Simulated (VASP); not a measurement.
# ZnNi (P4/mmm) in VASP: notebook

Runs on ZnNi. Level: r2SCAN. Tasks: single point.

All numbers are computed with VASP 6.6.1; they aren't measurements. Logs are shortened: lines on timing, memory, paths and dates and some standing lists are left out, and cuts for length are marked.

**1. The cell of the first run**

It takes space group P4/mmm (No. 123, tetragonal). Conventional cell: a = 2.592 Å, b = 2.592 Å, c = 3.629 Å, α = 90.00°, β = 90.00°, γ = 90.00°. Within 3.4 Å of Zn (site symmetry 4/mmm) lie 8 Ni at 2.58 Å and 4 Zn at 2.59 Å. Ni (site symmetry 4/mmm) has 8 Zn at 2.58 Å and 4 Ni at 2.59 Å within 3.4 Å.

**2. Single point, r2SCAN**

The input, POSCAR:

```
ZnNi
1.0
    2.5917834689      0.0000000000      0.0000000000
    0.0000000000      2.5917834689      0.0000000000
    0.0000000000      0.0000000000      3.6293877562
Zn Ni
1 1
Direct
    0.5000000000      0.5000000000      0.5000000000
    0.0000000000      0.0000000000      0.0000000000
```

The input, INCAR.step1:

```
SYSTEM = ZnNi
  PREC = Accurate
  ENCUT = 520
  ISMEAR = 0
  SIGMA = 0.15
  LREAL = .False.
  LASPH = .True.
  NELM = 60
  NBANDS = 18
  GGA = PE
  ALGO = Normal
  EDIFF = 1E-4
  LWAVE = .True.
  LCHARG = .False.
```

The input, INCAR.step2:

```
SYSTEM = ZnNi
  PREC = Accurate
  ENCUT = 520
  EDIFF = 1E-6
  ISMEAR = 0
  SIGMA = 0.15
  LREAL = .False.
  LASPH = .True.
  NELM = 60
  ALGO = Normal
  ISIF = 2
  LWAVE = .False.
  LCHARG = .False.
  METAGGA = R2SCAN
  LMIXTAU = .True.
  NBANDS = 18
  ISTART = 1
```

The input, KPOINTS:

```
Automatic mesh
0
Gamma
  20 20 16
  0 0 0
```

Potentials or basis: VASP PAW PBE potentials, release 64 (Zn, Ni).

The run is started by

```sh
> cat potpaw_PBE.64/Zn/POTCAR potpaw_PBE.64/Ni/POTCAR > POTCAR
> cp INCAR.step1 INCAR
> mpirun -np 1 vasp_std > vasp.out
> cp INCAR.step2 INCAR
> mpirun -np 1 vasp_std > vasp.out
```

OUTCAR:

```text
SYSTEM = ZnNi
   PREC = Accurate
   ENCUT = 520
   EDIFF = 1E-6
   ISMEAR = 0
   LREAL = .False.
   LASPH = .True.
   NELM = 60
   ISIF = 2
   METAGGA = R2SCAN
   ISTART = 1

 ion  position               nearest neighbor table
   1  0.500  0.500  0.500-   2 2.58   2 2.58   2 2.58   2 2.58   2 2.58   2 2.58   2 2.58   2 2.58

   2  0.000  0.000  0.000-   1 2.58   1 2.58   1 2.58   1 2.58   1 2.58   1 2.58   1 2.58   1 2.58

  LATTYP: Found a simple tetragonal cell.
 ALAT       =     2.5917834689
 C/A-ratio  =     1.4003437400

  Lattice vectors:

 A1 = (   2.5917834689,   0.0000000000,   0.0000000000)
 A2 = (   0.0000000000,   2.5917834689,   0.0000000000)
 A3 = (   0.0000000000,   0.0000000000,   3.6293877562)

Analysis of symmetry for initial positions (statically):
=====================================================================
 Subroutine PRICEL returns:
 Original cell was already a primitive cell.

 Routine SETGRP: Setting up the symmetry group for a
 simple tetragonal supercell.

 Subroutine GETGRP returns: Found 16 space group operations
 (whereof 16 operations were pure point group operations)
 out of a pool of 16 trial point group operations.

The static configuration has the point symmetry D_4h.

Analysis of symmetry for dynamics (positions and initial velocities):
=====================================================================
 Subroutine PRICEL returns:
 Original cell was already a primitive cell.

 Routine SETGRP: Setting up the symmetry group for a
 simple tetragonal supercell.

 Subroutine GETGRP returns: Found 16 space group operations
 (whereof 16 operations were pure point group operations)
 out of a pool of 16 trial point group operations.

The dynamic configuration has the point symmetry D_4h.

 Subroutine INISYM returns: Found 16 space group operations
 (whereof 16 operations are pure point group operations),
 and found     1 'primitive' translations

----------------------------------------------------------------------------------------

                                     Primitive cell

  volume of cell :      24.3798

  direct lattice vectors                    reciprocal lattice vectors
     2.591783469  0.000000000  0.000000000     0.385834701  0.000000000  0.000000000
     0.000000000  2.591783469  0.000000000     0.000000000  0.385834701  0.000000000
     0.000000000  0.000000000  3.629387756     0.000000000  0.000000000  0.275528565

  length of vectors
     2.591783469  2.591783469  3.629387756     0.385834701  0.385834701  0.275528565

  position of ions in fractional coordinates (direct lattice)
     0.500000000  0.500000000  0.500000000
     0.000000000  0.000000000  0.000000000

  ion indices of the primitive-cell ions
   primitive index   ion index
                 1           1
                 2           2

----------------------------------------------------------------------------------------

 KPOINTS: Automatic mesh

Automatic generation of k-mesh.
 Grid dimensions read from file:
 generate k-points for:   20   20   16

 Generating k-lattice:

  Cartesian coordinates                     Fractional coordinates (reciprocal lattice)
     0.019291735  0.000000000  0.000000000     0.050000000  0.000000000  0.000000000
     0.000000000  0.019291735  0.000000000     0.000000000  0.050000000  0.000000000
     0.000000000  0.000000000  0.017220535     0.000000000  0.000000000  0.062500000

  Length of vectors
     0.019291735  0.019291735  0.017220535

  Shift w.r.t. Gamma in fractional coordinates (k-lattice)
     0.000000000  0.000000000  0.000000000

 Subroutine IBZKPT returns following result:
 ===========================================

 Found    594 irreducible k-points:

 Following reciprocal coordinates:
            Coordinates               Weight
  0.000000  0.000000  0.000000      1.000000
  0.050000  0.000000  0.000000      4.000000
  0.100000  0.000000  0.000000      4.000000
  0.150000  0.000000  0.000000      4.000000
  0.200000  0.000000  0.000000      4.000000
  0.250000  0.000000  0.000000      4.000000
[... 16 lines left out ...]
  0.150000  0.100000  0.000000      8.000000
  0.200000  0.100000  0.000000      8.000000
 [... further k-points ...]
   k-points           NKPTS =    594   k-points in BZ     NKDIM =    594   number of bands    NBANDS=     18
   number of dos      NEDOS =    301   number of ions     NIONS =      2
   total plane-waves  NPLWV =  11200
   dimension x,y,z NGX =    20 NGY =   20 NGZ =   28
   dimension x,y,z NGXF=    40 NGYF=   40 NGZF=   56
   ions per type =               1   1
   NGX,Y,Z   is equivalent  to a cutoff of  12.83, 12.83, 12.83 a.u.
   NGXF,Y,Z  is equivalent  to a cutoff of  25.66, 25.66, 25.65 a.u.
 SYSTEM =  ZnNi
   PREC   = accura    normal or accurate (medium, high low for compatibility)
   ISTART =      1    job   : 0-new  1-cont  2-samecut
   ICHARG =      0    charge: 1-file 2-atom 10-const
   ISPIN  =      1    spin polarized calculation?
   LNONCOLLINEAR =      F non collinear calculations
   LSORBIT =      F    spin-orbit coupling
   LASPH  =      T    aspherical Exc in radial PAW
   ENCUT  =  520.0 eV  38.22 Ry    6.18 a.u.   4.82  4.82  6.75*2*pi/ulx,y,z
   NELM   =     60;   NELMIN=  2; NELMDL=  0     # of ELM steps
   EDIFF  = 0.1E-05   stopping-criterion for ELM
   LREAL  =      F    real-space projection
   EDIFFG = 0.1E-04   stopping-criterion for IOM
   NSW    =      0    number of steps for IOM
   IBRION =     -1    ionic relax: 0-MD 1-quasi-New 2-CG
   NFREE  =      0    steps in history (QN), initial steepest desc. (CG)
   ISIF   =      2    stress and relaxation
   ISYM   =      2    0-nonsym 1-usesym 2-fastsym
   POTIM  = 0.5000    time-step for ionic-motion
   TEBEG  =    0.0;   TEEND  =   0.0 temperature during run
   PSTRESS=    0.0 pullay stress
   NELECT =      22.0000    total number of electrons
   NUPDOWN=      -1.0000    fix difference up-down
   EMIN   =  10.00;   EMAX   =-10.00  energy-range for DOS
   EFERMI =   0.00;   METHOD = LEGACY
   ISMEAR =     0;   SIGMA  =   0.15  broadening in eV -4-tet -1-fermi 0-gaus
   EFERMI_NEDOS =   21; number of points for ismear=-14 and -15
   IALGO  =     38    algorithm
   IMIX   =      4    mixing-type and parameters
     AMIX     =   0.40;   BMIX     =  1.00
     AMIX_MAG =   1.60;   BMIX_MAG =  1.00
  volume/ion in A,a.u.               =      12.19        82.26
  Fermi-wavevector in a.u.,A,eV,Ry     =   1.581996  2.989539 34.051467  2.502712
  Thomas-Fermi vector in A             =   2.681987
   LORBIT       =      0    0 simple, 1 ext, 2 COOP (PROOUT), +10 PAW based schemes
   METAGGA = R2SCAN    functional components
   LHFCALC =     F    Hartree Fock is set to
   AEXX    =    0.0000 exact exchange contribution
   IVDW    =     0    specifies the selected vdW correction
   LEPSILON=     F    determine dielectric tensor
   LRPA    =     F    only Hartree local field effects (RPA)
 non-spin polarized calculation
 Gauss-broadening in eV      SIGMA  =   0.15
  energy-cutoff  :      520.00
  volume of cell :       24.38
 maximum number of plane-waves:       684
 NGX is ok and might be reduce to    20
   NGX =  9   NGY =  9   NGZ = 13

 number of electron      21.9999982 magnetization

 Free energy of the ion-electron system (eV)
  ---------------------------------------------------
  ext. energy  EPLUGINS =         0.00000000
  ---------------------------------------------------
  free energy    TOTEN  =       -21.27608975 eV

  energy without entropy =      -21.26607803  energy(sigma->0) =      -21.27108389

 E-fermi :   5.7089     XC(G=0): -13.8026

 val. band max:        5.7084404675   @ k =   0.5000   0.4500   0.0625
 cond. band min:       5.7118479828   @ k =   0.5000   0.3000   0.1250
 fundamental gap:      0.0034075153
 Fermi energy:         5.7089210200

 k-point     1 :       0.0000    0.0000    0.0000
  band No.  band energies     occupation
      1      -4.6505      2.00000
      2      -2.3950      2.00000
      3      -2.1890      2.00000
      4      -1.3229      2.00000
      5      -1.3229      2.00000
      6      -1.1078      2.00000
[... 10 lines left out ...]
     17      25.3478      0.00000
     18      28.6197      0.00000

 k-point     2 :       0.0500    0.0000    0.0000
  band No.  band energies     occupation
      1      -4.5886      2.00000
      2      -2.3817      2.00000
      3      -2.1757      2.00000
      4      -1.3401      2.00000
      5      -1.3202      2.00000
      6      -1.1173      2.00000
[... 10 lines left out ...]
     17      25.7999      0.00000
     18      28.2680      0.00000

 k-point     3 :       0.1000    0.0000    0.0000
  band No.  band energies     occupation
      1      -4.4045      2.00000
      2      -2.3437      2.00000
      3      -2.1351      2.00000
      4      -1.3893      2.00000
      5      -1.3124      2.00000
      6      -1.1450      2.00000
[... 10 lines left out ...]
     17      27.0708      0.00000
     18      27.2098      0.00000

 k-point     4 :       0.1500    0.0000    0.0000
  band No.  band energies     occupation
      1      -4.1032      2.00000
      2      -2.2855      2.00000
      3      -2.0663      2.00000
      4      -1.4645      2.00000
      5      -1.3003      2.00000
      6      -1.1878      2.00000
[... 375 lines left out ...]
      4      -1.3807      2.00000
      5      -1.3805      2.00000
      6      -1.1820      2.00000
[... 10 lines left out ...]
     17      27.0805      0.00000
     18      27.8057      0.00000

 k-point    23 :       0.1500    0.1000    0.0000
  band No.  band energies     occupation
      1      -3.8624      2.00000
      2      -2.2242      2.00000
      3      -2.0320      2.00000
      4      -1.4574      2.00000
      5      -1.3705      2.00000
      6      -1.2229      2.00000
[... 10 lines left out ...]
     17      26.2717      0.00000
     18      26.7478      0.00000

 k-point    24 :       0.2000    0.1000    0.0000
  band No.  band energies     occupation
      1      -3.4626      2.00000
      2      -2.1454      2.00000
      3      -1.9463      2.00000
      4      -1.5514      2.00000
      5      -1.3578      2.00000
      6      -1.2694      2.00000
[... 10 lines left out ...]
     17      24.9215      0.00000
     18      26.9392      0.00000

 [... further k-points ...]

------------------------ aborting loop because EDIFF is reached ----------------------------------------

  FORCE on cell =-STRESS in cart. coord.  units (eV):
  Direction    XX          YY          ZZ          XY          YZ          ZX
  --------------------------------------------------------------------------------------
  -------------------------------------------------------------------------------------
  Total       -0.5908650     -0.5908650     -1.8698919      0.0000000     -0.0000000      0.0000000
  in kB      -38.8300575    -38.8300575   -122.8842638      0.0000000     -0.0000000      0.0000000
  external PRESSURE =     -66.8481263 kB  Pullay stress =       0.0000000 kB

 VOLUME and BASIS-vectors are now :
 -----------------------------------------------------------------------------
  energy-cutoff  :      520.00
  volume of cell :       24.38
      direct lattice vectors                 reciprocal lattice vectors
     2.591783469  0.000000000  0.000000000     0.385834701  0.000000000  0.000000000
     0.000000000  2.591783469  0.000000000     0.000000000  0.385834701  0.000000000
     0.000000000  0.000000000  3.629387756     0.000000000  0.000000000  0.275528565

 POSITION                                       TOTAL-FORCE (eV/Angst)
 -----------------------------------------------------------------------------------
      1.29589      1.29589      1.81469         0.000000      0.000000      0.000000
      0.00000      0.00000      0.00000         0.000000      0.000000      0.000000
 -----------------------------------------------------------------------------------
    total drift:                               -0.000000      0.000000      0.000000

  FREE ENERGIE OF THE ION-ELECTRON SYSTEM (eV)
  ---------------------------------------------------
  free  energy   TOTEN  =       -21.2760897459 eV

  energy  without entropy=      -21.2660780294  energy(sigma->0) =      -21.27108389
```

It took 5.2 min on 1 thread of Intel Xeon 6975P-C (Granite Rapids), shared host; peak memory 0.36 GiB.

Results:

* Free energy: -21.2761 eV
* Pressure: -6.7 GPa
* Band gap on the k mesh: zero (bands 11 and 12 overlap by 6.11 eV)

Stress tensor (GPa, compression positive):
```
 -3.88   0.00   0.00
  0.00  -3.88   0.00
  0.00   0.00 -12.29
```

Levels at points of the mesh, in eV from the Fermi level:
```
           k point  band 8  band 9  band 10  band 11  band 12  band 13  band 14  band 15
(0.00, 0.00, 0.00)   -2.36   -0.75    -0.75    -0.38     0.96     6.70    12.51    12.51
(0.50, 0.00, 0.00)   -2.57   -2.14    -1.12    -0.74     0.91     9.08     9.30     9.86
(0.50, 0.50, 0.00)   -1.46   -1.14     0.22     0.65     0.65     5.95     6.62    11.82
(0.00, 0.00, 0.50)   -2.44   -1.46    -0.99    -0.99    -0.40    15.83    15.83    17.14
(0.50, 0.00, 0.50)   -2.23   -1.23    -0.99    -0.77    -0.71     2.78     3.84    20.19
(0.50, 0.50, 0.50)   -2.79   -0.85     0.22     5.31     5.31     5.92     5.92     6.29
```

Caveat: the stress differs along the axes, from -12 to -4 GPa; the PAW data sets were made with another functional, which shifts forces and pressure a little.

(Part 1 of 2 ends here.)
